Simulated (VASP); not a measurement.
# LuPt3 (Pm-3m) in VASP: notebook, part 2 of 2

VASP 6.6.1.

## (3) Electric field gradients, PBE

Input file INCAR:

```
SYSTEM = LuPt3
PREC     = Accurate       ! precision mode
ENCUT    = 520            ! plane-wave cutoff, eV
EDIFF    = 1E-8           ! SCF threshold, eV
ISMEAR   = -1             ! smearing method
SIGMA    = 0.08           ! smearing width, eV
LREAL    = .False.        ! projectors in reciprocal space
LASPH    = .True.         ! aspherical terms in the spheres
NELM     = 100            ! most SCF steps
ALGO     = Normal         ! electronic algorithm
ISIF     = 2              ! what is computed and relaxed
LWAVE    = .False.        ! write WAVECAR
LCHARG   = .False.        ! write CHGCAR
GGA      = PE             ! functional
LEFG     = .True.       
NBANDS   = 36             ! bands
```

Input file KPOINTS:

```
Automatic mesh
0
Gamma
  8 8 8
  0 0 0
```

Input file POSCAR:

```
LuPt3
1.0
    4.0270000000      0.0000000000      0.0000000000
    0.0000000000      4.0270000000      0.0000000000
    0.0000000000      0.0000000000      4.0270000000
Lu Pt
1 3
Direct
    0.0000000000      0.0000000000      0.0000000000
    0.0000000000      0.5000000000      0.5000000000
    0.5000000000      0.0000000000      0.5000000000
    0.5000000000      0.5000000000      0.0000000000
```

Potentials or basis: VASP PAW PBE potentials, release 64 (Lu, Pt).

The run is started by

```console
> cat potpaw_PBE.64/Lu/POTCAR potpaw_PBE.64/Pt/POTCAR > POTCAR
> mpirun -np 1 vasp_std > vasp.out
```

OUTCAR:

```text
SYSTEM = LuPt3
   PREC = Accurate
   ENCUT = 520
   EDIFF = 1E-8
   ISMEAR = -1
   LREAL = .False.
   LASPH = .True.
   NELM = 100
   ISIF = 2
   GGA = PE

 ion  position               nearest neighbor table
   1  0.000  0.000  0.000-   2 2.85   3 2.85   4 2.85   2 2.85   3 2.85   2 2.85   4 2.85   2 2.85
                             3 2.85   4 2.85   3 2.85   4 2.85
   2  0.000  0.500  0.500-   1 2.85   3 2.85   4 2.85   1 2.85   4 2.85   1 2.85   3 2.85   1 2.85
                             3 2.85   4 2.85   4 2.85   3 2.85
   3  0.500  0.000  0.500-   1 2.85   2 2.85   4 2.85   1 2.85   4 2.85   2 2.85   4 2.85   4 2.85
                             1 2.85   2 2.85   1 2.85   2 2.85
   4  0.500  0.500  0.000-   1 2.85   2 2.85   3 2.85   2 2.85   3 2.85   1 2.85   3 2.85   3 2.85
                             1 2.85   2 2.85   2 2.85   1 2.85

  LATTYP: Found a simple cubic cell.
 ALAT       =     4.0270000000

  Lattice vectors:

 A1 = (   4.0270000000,   0.0000000000,   0.0000000000)
 A2 = (   0.0000000000,   4.0270000000,   0.0000000000)
 A3 = (   0.0000000000,   0.0000000000,   4.0270000000)

Analysis of symmetry for initial positions (statically):
=====================================================================
 Subroutine PRICEL returns:
 Original cell was already a primitive cell.

 Routine SETGRP: Setting up the symmetry group for a
 simple cubic supercell.

 Subroutine GETGRP returns: Found 48 space group operations
 (whereof 48 operations were pure point group operations)
 out of a pool of 48 trial point group operations.

The static configuration has the point symmetry O_h .

Analysis of symmetry for dynamics (positions and initial velocities):
=====================================================================
 Subroutine PRICEL returns:
 Original cell was already a primitive cell.

 Routine SETGRP: Setting up the symmetry group for a
 simple cubic supercell.

 Subroutine GETGRP returns: Found 48 space group operations
 (whereof 48 operations were pure point group operations)
 out of a pool of 48 trial point group operations.

The dynamic configuration has the point symmetry O_h .

 Subroutine INISYM returns: Found 48 space group operations
 (whereof 48 operations are pure point group operations),
 and found     1 'primitive' translations

----------------------------------------------------------------------------------------

                                     Primitive cell

  volume of cell :      65.3048

  direct lattice vectors                    reciprocal lattice vectors
     4.027000000  0.000000000  0.000000000     0.248323814  0.000000000  0.000000000
     0.000000000  4.027000000  0.000000000     0.000000000  0.248323814  0.000000000
     0.000000000  0.000000000  4.027000000     0.000000000  0.000000000  0.248323814

  length of vectors
     4.027000000  4.027000000  4.027000000     0.248323814  0.248323814  0.248323814

  position of ions in fractional coordinates (direct lattice)
     0.000000000  0.000000000  0.000000000
     0.000000000  0.500000000  0.500000000
     0.500000000  0.000000000  0.500000000
[... 92 lines left out ...]
   NUPDOWN=      -1.0000    fix difference up-down
   EMIN   =  10.00;   EMAX   =-10.00  energy-range for DOS
   EFERMI =   0.00;   METHOD = LEGACY
   ISMEAR =    -1;   SIGMA  =   0.08  broadening in eV -4-tet -1-fermi 0-gaus
   EFERMI_NEDOS =   21; number of points for ismear=-14 and -15
   IALGO  =     38    algorithm
   IMIX   =      4    mixing-type and parameters
     AMIX     =   0.40;   BMIX     =  1.00
     AMIX_MAG =   1.60;   BMIX_MAG =  1.00
  volume/ion in A,a.u.               =      16.33       110.17
  Fermi-wavevector in a.u.,A,eV,Ry     =   1.546016  2.921547 32.520193  2.390167
  Thomas-Fermi vector in A             =   2.651313
   LORBIT       =      0    0 simple, 1 ext, 2 COOP (PROOUT), +10 PAW based schemes
   GGA     = PE    functional components
[... 5 lines left out ...]
 non-spin polarized calculation
  energy-cutoff  :      520.00
  volume of cell :       65.30
 maximum number of plane-waves:      1791
 NGX is ok and might be reduce to    30
   NGX = 15   NGY = 15   NGZ = 15

 number of electron      55.0000020 magnetization

 Free energy of the ion-electron system (eV)
  ---------------------------------------------------
  ext. energy  EPLUGINS =         0.00000000
  ---------------------------------------------------
  free energy    TOTEN  =       -26.82025301 eV

  energy without entropy =      -26.75327466  energy(sigma->0) =      -26.78676384

 E-fermi :   8.5912     XC(G=0): -13.2182

 val. band max:        8.5863840737   @ k =   0.2500   0.2500   0.1250
 cond. band min:       8.6144655316   @ k =   0.2500   0.2500   0.2500
 fundamental gap:      0.0280814579
 Fermi energy:         8.5911966251

 k-point     1 :       0.0000    0.0000    0.0000
  band No.  band energies     occupation
      1     -46.3719      2.00000
      2     -17.1430      2.00000
      3     -17.1430      2.00000
      4     -17.1430      2.00000
      5      -0.3601      2.00000
      6       2.6007      2.00000
[... 925 lines left out ...]
     35      15.7906      0.00000
     36      17.7986      0.00000

 [... further k-points ...]

------------------------ aborting loop because EDIFF is reached ----------------------------------------

  FORCE on cell =-STRESS in cart. coord.  units (eV):
  Direction    XX          YY          ZZ          XY          YZ          ZX
  --------------------------------------------------------------------------------------
  -------------------------------------------------------------------------------------
  Total        3.6753101      3.6753101      3.6753101     -0.0000000     -0.0000000      0.0000000
  in kB       90.1695033     90.1695033     90.1695033     -0.0000000     -0.0000000      0.0000000
  external PRESSURE =      90.1695033 kB  Pullay stress =       0.0000000 kB

 VOLUME and BASIS-vectors are now :
 -----------------------------------------------------------------------------
  energy-cutoff  :      520.00
  volume of cell :       65.30
      direct lattice vectors                 reciprocal lattice vectors
     4.027000000  0.000000000  0.000000000     0.248323814  0.000000000  0.000000000
     0.000000000  4.027000000  0.000000000     0.000000000  0.248323814  0.000000000
     0.000000000  0.000000000  4.027000000     0.000000000  0.000000000  0.248323814

 POSITION                                       TOTAL-FORCE (eV/Angst)
 -----------------------------------------------------------------------------------
      0.00000      0.00000      0.00000         0.000000      0.000000      0.000000
      0.00000      2.01350      2.01350         0.000000      0.000000      0.000000
      2.01350      0.00000      2.01350         0.000000      0.000000      0.000000
      2.01350      2.01350      0.00000         0.000000      0.000000      0.000000
 -----------------------------------------------------------------------------------
    total drift:                                0.000000      0.000000     -0.000000

  FREE ENERGIE OF THE ION-ELECTRON SYSTEM (eV)
  ---------------------------------------------------
  free  energy   TOTEN  =       -26.8202530100 eV

  energy  without entropy=      -26.7532746603  energy(sigma->0) =      -26.78676384

 Electric field gradients (V/A^2)
---------------------------------------------------------------------
 ion       V_xx      V_yy      V_zz      V_xy      V_xz      V_yz
---------------------------------------------------------------------
   1       0.000     0.000    -0.000    -0.000    -0.000     0.000
   2     -49.677    24.839    24.839    -0.000     0.000     0.000
   3      24.839   -49.677    24.839     0.000    -0.000     0.000
   4      24.839    24.839   -49.677     0.000     0.000     0.000
---------------------------------------------------------------------

 Electric field gradients after diagonalization (V/A^2)
 (convention: |V_zz| > |V_xx| > |V_yy|)
----------------------------------------------------------------------
 ion       V_xx      V_yy      V_zz     asymmetry (V_yy - V_xx)/ V_zz
----------------------------------------------------------------------
   1       0.000     0.000    -0.000       0.657
   2      24.839    24.839   -49.677       0.000
   3      24.839    24.839   -49.677       0.000
   4      24.839    24.839   -49.677       0.000
----------------------------------------------------------------------

           NMR quadrupolar parameters

 Cq : quadrupolar parameter    Cq=e*Q*V_zz/h
 eta: asymmetry parameters     (V_yy - V_xx)/ V_zz
 Q  : nuclear electric quadrupole moment in mb (millibarn)
----------------------------------------------------------------------
 ion       Cq(MHz)       eta       Q (mb)
----------------------------------------------------------------------
   1      -0.000       0.657       1.000
   2      -0.120       0.000       1.000
   3      -0.120       0.000       1.000
   4      -0.120       0.000       1.000
----------------------------------------------------------------------
```

Wall time 67 s (1 thread of Intel Xeon Platinum 8488C (Sapphire Rapids), shared host); peak memory 0.23 GiB.

What came out:

```yaml
Free_energy: -26.8203 eV
Pressure: 9.0 GPa
Band_gap_on_the_k_mesh: none (metal or under the smearing width)
```

Electric field gradients, principal values (V/Å²):
```csv
atom,Vxx,Vyy,Vzz
1 Lu,0.000,0.000,0.000
2 Pt,24.839,24.839,-49.677
3 Pt,24.839,24.839,-49.677
4 Pt,24.839,24.839,-49.677
```
